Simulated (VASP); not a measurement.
# BaSrMgWO6 (F-43m) in VASP: a series of runs

The runs below take BaSrMgWO6 through single point, relaxation of cell and atoms, with PBEsol.

Program: VASP 6.6.1. These are calculated values, not measurements. Logs are shortened: lines on timing, memory, paths and dates and some standing lists are left out, and cuts for length are marked.

## 1. The cell of the first run

The structure is cubic, space group F-43m (No. 216). The conventional cell has a = 7.984 Å, b = 7.984 Å, c = 7.984 Å, α = 90.00°, β = 90.00°, γ = 90.00°. Within 3.7 Å of Ba (site symmetry -43m) lie 12 O at 2.82 Å and 4 Mg at 3.46 Å and 4 W at 3.46 Å. Within 3.7 Å of Sr (site symmetry -43m) lie 12 O at 2.82 Å and 4 Mg at 3.46 Å and 4 W at 3.46 Å. Within 2.7 Å of Mg (site symmetry -43m) lie 6 O at 2.07 Å. W (site symmetry -43m) has 6 O at 1.92 Å within 2.5 Å. Within 2.5 Å of O (site symmetry 2mm) lie 1 W at 1.92 Å and 1 Mg at 2.07 Å.

## 2. Single point, PBEsol

Input file INCAR:

```
PREC = Accurate
ENCUT = 520
EDIFF = 1E-6
ISMEAR = 0
SIGMA = 0.02
LREAL = False
LASPH = True
NELM = 100
ALGO = Normal
ISIF = 2
LWAVE = False
LCHARG = False
GGA = PS
NBANDS = 47
```

Input file KPOINTS:

```
Automatic mesh
0
Gamma
  6 6 6
```

Input file POSCAR:

```
BaSrMgWO6
1.0
    0.0000000000      3.9920617127      3.9920617127
    3.9920617127      0.0000000000      3.9920617127
    3.9920617127      3.9920617127      0.0000000000
Ba Sr Mg W O
1 1 1 1 6
Direct
    0.2500000000      0.2500000000      0.2500000000
    0.7500000000      0.7500000000      0.7500000000
    0.5000000000      0.5000000000      0.5000000000
    0.0000000000      0.0000000000      0.0000000000
    0.2406724386      0.7593275614      0.2406724386
    0.2406724386      0.2406724386      0.7593275614
    0.7593275614      0.2406724386      0.2406724386
    0.7593275614      0.2406724386      0.7593275614
    0.7593275614      0.7593275614      0.2406724386
    0.2406724386      0.7593275614      0.7593275614
```

Potentials or basis: VASP PAW PBE potentials, release 64 (Ba_sv, Sr_sv, Mg, W_sv, O).

Started as:

```bash
$ cat potpaw_PBE.64/Ba_sv/POTCAR potpaw_PBE.64/Sr_sv/POTCAR potpaw_PBE.64/Mg/POTCAR potpaw_PBE.64/W_sv/POTCAR potpaw_PBE.64/O/POTCAR > POTCAR
$ mpirun -np 1 vasp_std > vasp.out
```

OUTCAR:

```text
PREC = Accurate
   ENCUT = 520
   EDIFF = 1E-6
   ISMEAR = 0
   LREAL = False
   LASPH = True
   NELM = 100
   ISIF = 2
   GGA = PS

 ion  position               nearest neighbor table
   1  0.250  0.250  0.250-   7 2.82   8 2.82   9 2.82   5 2.82   9 2.82  10 2.82   6 2.82   8 2.82
                            10 2.82   5 2.82   6 2.82   7 2.82   3 3.46   4 3.46   4 3.46   4 3.46
   2  0.750  0.750  0.750-   8 2.82   9 2.82  10 2.82   5 2.82   7 2.82   9 2.82   6 2.82   7 2.82
                             8 2.82   5 2.82   6 2.82  10 2.82   4 3.46   3 3.46   3 3.46   4 3.46
   3  0.500  0.500  0.500-   5 2.07   6 2.07   7 2.07   8 2.07   9 2.07  10 2.07   1 3.46   1 3.46
                             1 3.46   2 3.46   1 3.46   2 3.46   2 3.46   2 3.46
   4  0.000  0.000  0.000-   5 1.92   6 1.92   7 1.92   8 1.92   9 1.92  10 1.92   2 3.46   2 3.46
                             1 3.46   2 3.46   2 3.46   1 3.46   1 3.46   1 3.46
   5  0.241  0.759  0.241-   4 1.92   3 2.07   1 2.82   2 2.82   2 2.82   1 2.82
   6  0.241  0.241  0.759-   4 1.92   3 2.07   1 2.82   2 2.82   2 2.82   1 2.82
   7  0.759  0.241  0.241-   4 1.92   3 2.07   1 2.82   2 2.82   2 2.82   1 2.82
   8  0.759  0.241  0.759-   4 1.92   3 2.07   2 2.82   2 2.82   1 2.82   1 2.82
   9  0.759  0.759  0.241-   4 1.92   3 2.07   2 2.82   2 2.82   1 2.82   1 2.82
  10  0.241  0.759  0.759-   4 1.92   3 2.07   2 2.82   2 2.82   1 2.82   1 2.82

  LATTYP: Found a face centered cubic cell.
 ALAT       =     7.9841234254

  Lattice vectors:

 A1 = (   0.0000000000,   3.9920617127,   3.9920617127)
 A2 = (   3.9920617127,   0.0000000000,   3.9920617127)
 A3 = (   3.9920617127,   3.9920617127,   0.0000000000)

Analysis of symmetry for initial positions (statically):
=====================================================================
 Subroutine PRICEL returns:
 Original cell was already a primitive cell.

 Routine SETGRP: Setting up the symmetry group for a
 face centered cubic supercell.

 Subroutine GETGRP returns: Found 24 space group operations
 (whereof 24 operations were pure point group operations)
 out of a pool of 48 trial point group operations.

The static configuration has the point symmetry T_d .

Analysis of symmetry for dynamics (positions and initial velocities):
=====================================================================
 Subroutine PRICEL returns:
 Original cell was already a primitive cell.

 Routine SETGRP: Setting up the symmetry group for a
 face centered cubic supercell.

 Subroutine GETGRP returns: Found 24 space group operations
 (whereof 24 operations were pure point group operations)
 out of a pool of 48 trial point group operations.

[... 119 lines left out ...]
   NUPDOWN=      -1.0000    fix difference up-down
   EMIN   =  10.00;   EMAX   =-10.00  energy-range for DOS
   EFERMI =   0.00;   METHOD = LEGACY
   ISMEAR =     0;   SIGMA  =   0.02  broadening in eV -4-tet -1-fermi 0-gaus
   EFERMI_NEDOS =   21; number of points for ismear=-14 and -15
   IALGO  =     38    algorithm
   IMIX   =      4    mixing-type and parameters
     AMIX     =   0.40;   BMIX     =  1.00
     AMIX_MAG =   1.60;   BMIX_MAG =  1.00
  volume/ion in A,a.u.               =      12.72        85.87
  Fermi-wavevector in a.u.,A,eV,Ry     =   1.354082  2.558845 24.946814  1.833539
  Thomas-Fermi vector in A             =   2.481284
   LORBIT       =      0    0 simple, 1 ext, 2 COOP (PROOUT), +10 PAW based schemes
   GGA     = PS    functional components
   LHFCALC =     F    Hartree Fock is set to
   AEXX    =    0.0000 exact exchange contribution
   IVDW    =     0    specifies the selected vdW correction
   LEPSILON=     F    determine dielectric tensor
   LRPA    =     F    only Hartree local field effects (RPA)
 non-spin polarized calculation
 Gauss-broadening in eV      SIGMA  =   0.02
  energy-cutoff  :      520.00
  volume of cell :      127.24
 maximum number of plane-waves:      3479
 NGX is ok and might be reduce to    42
   NGX = 21   NGY = 21   NGZ = 21

 number of electron      72.0000006 magnetization

 Free energy of the ion-electron system (eV)
  ---------------------------------------------------
  ext. energy  EPLUGINS =         0.00000000
  ---------------------------------------------------
  free energy    TOTEN  =       -78.77671342 eV

  energy without entropy =      -78.77671342  energy(sigma->0) =      -78.77671342

 E-fermi :   3.2840     XC(G=0): -11.2572

 val. band max:        3.1724436528   @ k =   0.0000   0.0000   0.0000
 cond. band min:       6.0492047414   @ k =   0.5000   0.5000   0.0000
 fundamental gap:      2.8767610886
 Fermi energy:         3.2840469668

 k-point     1 :       0.0000    0.0000    0.0000
  band No.  band energies     occupation
      1     -71.1347      2.00000
      2     -35.3939      2.00000
      3     -35.3939      2.00000
      4     -35.3939      2.00000
      5     -29.7459      2.00000
      6     -21.5078      2.00000
[... 789 lines left out ...]
     46      11.8243      0.00000
     47      12.0922      0.00000

------------------------ aborting loop because EDIFF is reached ----------------------------------------

  FORCE on cell =-STRESS in cart. coord.  units (eV):
  Direction    XX          YY          ZZ          XY          YZ          ZX
  --------------------------------------------------------------------------------------
  -------------------------------------------------------------------------------------
  Total        1.2925657      1.2925657      1.2925657      0.0000000     -0.0000000     -0.0000000
  in kB       16.2757675     16.2757675     16.2757675      0.0000000     -0.0000000     -0.0000000
  external PRESSURE =      16.2757675 kB  Pullay stress =       0.0000000 kB

 VOLUME and BASIS-vectors are now :
 -----------------------------------------------------------------------------
  energy-cutoff  :      520.00
  volume of cell :      127.24
      direct lattice vectors                 reciprocal lattice vectors
     0.000000000  3.992061713  3.992061713    -0.125248565  0.125248565  0.125248565
     3.992061713  0.000000000  3.992061713     0.125248565 -0.125248565  0.125248565
     3.992061713  3.992061713  0.000000000     0.125248565  0.125248565 -0.125248565

 POSITION                                       TOTAL-FORCE (eV/Angst)
 -----------------------------------------------------------------------------------
      1.99603      1.99603      1.99603         0.000000     -0.000000      0.000000
      5.98809      5.98809      5.98809         0.000000     -0.000000      0.000000
      3.99206      3.99206      3.99206        -0.000000     -0.000000      0.000000
      0.00000      0.00000      0.00000         0.000000     -0.000000      0.000000
      3.99206      1.92156      3.99206         0.000000      0.191228      0.000000
      3.99206      3.99206      1.92156         0.000000      0.000000      0.191228
      1.92156      3.99206      3.99206         0.191228      0.000000      0.000000
      3.99206      6.06256      3.99206         0.000000     -0.191228      0.000000
      3.99206      3.99206      6.06256         0.000000      0.000000     -0.191228
      6.06256      3.99206      3.99206        -0.191228      0.000000      0.000000
 -----------------------------------------------------------------------------------
    total drift:                               -0.000000     -0.000000     -0.000000

  FREE ENERGIE OF THE ION-ELECTRON SYSTEM (eV)
  ---------------------------------------------------
  free  energy   TOTEN  =       -78.7767134183 eV

  energy  without entropy=      -78.7767134183  energy(sigma->0) =      -78.77671342
```

OSZICAR:

```text
N       E                     dE             d eps       ncg     rms          rms(c)
DAV:   1     0.580358485603E+03    0.58036E+03   -0.37742E+04  1504   0.153E+03
DAV:   2    -0.459540106207E+02   -0.62631E+03   -0.60598E+03  1794   0.393E+02
DAV:   3    -0.901332123901E+02   -0.44179E+02   -0.43886E+02  1765   0.107E+02
DAV:   4    -0.920454656164E+02   -0.19123E+01   -0.19088E+01  2418   0.161E+01
DAV:   5    -0.920691168187E+02   -0.23651E-01   -0.23646E-01  1862   0.174E+00    0.506E+01
DAV:   6    -0.793457653495E+02    0.12723E+02   -0.66137E+01  1749   0.418E+01    0.173E+01
DAV:   7    -0.789583990729E+02    0.38737E+00   -0.63754E+00  1734   0.127E+01    0.138E+01
DAV:   8    -0.788050368587E+02    0.15336E+00   -0.95427E-01  1928   0.618E+00    0.295E+00
DAV:   9    -0.787769630153E+02    0.28074E-01   -0.11782E-01  1896   0.190E+00    0.924E-01
DAV:  10    -0.787764647741E+02    0.49824E-03   -0.23005E-02  2152   0.739E-01    0.296E-01
DAV:  11    -0.787767074661E+02   -0.24269E-03   -0.17458E-03  1867   0.218E-01    0.686E-02
DAV:  12    -0.787767044664E+02    0.29997E-05   -0.14435E-04  2065   0.729E-02    0.242E-02
DAV:  13    -0.787767140060E+02   -0.95396E-05   -0.29768E-05  2067   0.268E-02    0.193E-02
DAV:  14    -0.787767134183E+02    0.58761E-06   -0.57155E-06  1665   0.144E-02
   1 F= -.78776713E+02 E0= -.78776713E+02  d E =-.469696E-17
```

stdout:

```text
POSCAR found type information on POSCAR BaSrMgW O
 POSCAR found :  5 types and      10 ions
 scaLAPACK will be used
 -----------------------------------------------------------------------------
|                                                                             |
|                                                                             |
|     You enforced a specific xc type in the INCAR file but a different       |
|     I HOPE YOU KNOW WHAT YOU ARE DOING!                                     |
|                                                                             |
 -----------------------------------------------------------------------------

 LDA part: xc-table for (Slater+PW92), standard interpolation
 POSCAR, INCAR and KPOINTS ok, starting setup
 FFT: planning ... GRIDC
 FFT: planning ... GRID_SOFT
 FFT: planning ... GRID
 WAVECAR not read
 entering main loop
```

Wall time 1.8 min (1 thread of Intel Xeon Platinum 8259CL at 2.50GHz (Skylake/Cascade Lake), shared host); peak memory 0.33 GiB.

Results:

```
Free energy            : -78.7767 eV
Pressure               : 1.6 GPa
Largest force          : 0.191 eV/Å
Band gap on the k mesh : 2.88 eV (least direct gap 2.97 eV)
```

Forces in eV/Å, atoms in the order of the input:
```
Ba   0.000  0.000  0.000
Sr   0.000  0.000  0.000
Mg   0.000  0.000  0.000
W    0.000  0.000  0.000
O    0.000  0.191  0.000
O    0.000  0.000  0.191
O    0.191  0.000  0.000
O    0.000 -0.191  0.000
O    0.000  0.000 -0.191
O   -0.191  0.000  0.000
```

Levels at points of the mesh, in eV from the valence-band top:
| k point | band 33 | band 34 | band 35 | band 36 | band 37 | band 38 | band 39 | band 40 |
| --- | --- | --- | --- | --- | --- | --- | --- | --- |
| (0.00, 0.00, 0.00) | -0.41 | 0.00 | 0.00 | 0.00 | 3.08 | 3.08 | 3.08 | 5.03 |
| (0.50, 0.00, 0.00) | -0.75 | -0.59 | -0.59 | -0.43 | 3.42 | 3.51 | 3.51 | 7.11 |
| (0.50, 0.50, 0.00) | -1.11 | -0.84 | -0.84 | -0.09 | 2.88 | 4.12 | 4.12 | 6.75 |

Caveat: the PAW data sets were made with another functional, which shifts forces and pressure a little; spin-orbit coupling is left out, which moves the levels of the heavy elements. A k mesh can miss the band edges.

(Continued in part 2 of 2.)
